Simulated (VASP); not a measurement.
Write the native input for VASP 6.6.1 that does the following.

* Task: single point
* Functional: PBEsol
* Potentials or basis: VASP PAW PBE potentials, release 64 (Cu, Pd)
* Cutoff: 520 eV
* k mesh: 9 × 9 × 6
* Occupations: fermi-dirac, width 0.1 eV
* Spin: no spin polarisation
* Dipole correction: no
* Further INCAR settings: ALGO = Normal; EDIFF = 1e-07; NBANDS = 18

The structure of CuPd lies in POSCAR:

```
CuPd
1.0
    1.4757382037     -2.1367484735      0.0000000000
    1.4757382037      2.1367484735      0.0000000000
    0.0000000000      0.0000000000      4.0732020042
Cu Pd
1 1
Direct
    0.0000000000      0.0000000000      0.0000000000
    0.5000000000      0.5000000000      0.5000000000
```

The cell comes from a database or a generator and needn't be the stable form of this composition.

These files were run (other wordings do the same):

INCAR

```
SYSTEM = CuPd
ALGO     = Normal         ! electronic algorithm
EDIFF    = 1E-7           ! SCF threshold, eV
ENCUT    = 520            ! plane-wave cutoff, eV
GGA      = PS             ! functional
ISIF     = 2              ! what is computed and relaxed
ISMEAR   = -1             ! smearing method
LASPH    = .TRUE.         ! aspherical terms in the spheres
LCHARG   = .FALSE.        ! write CHGCAR
LREAL    = .FALSE.        ! projectors in reciprocal space
LWAVE    = .FALSE.        ! write WAVECAR
NBANDS   = 18             ! bands
NELM     = 100            ! most SCF steps
PREC     = Accurate       ! precision mode
SIGMA    = 0.1            ! smearing width, eV
```

KPOINTS

```
k-points
0
G
  9 9 6
  0 0 0
```

Potentials or basis: VASP PAW PBE potentials, release 64 (Cu, Pd).

The run is started by

```console
$ cat potpaw_PBE.64/Cu/POTCAR potpaw_PBE.64/Pd/POTCAR > POTCAR
$ mpirun -np 1 vasp_std > vasp.out
```

It gave:

The pressure is 5.8 GPa and the band gap on the k mesh is none (metal or under the smearing width).

Caveat: the PAW data sets were made with another functional, which shifts forces and pressure a little.

Wall time 38 s on 1 thread of AMD EPYC 7R43 64-Core Processor (Zen 3), on a shared host, peak memory 0.13 GiB.
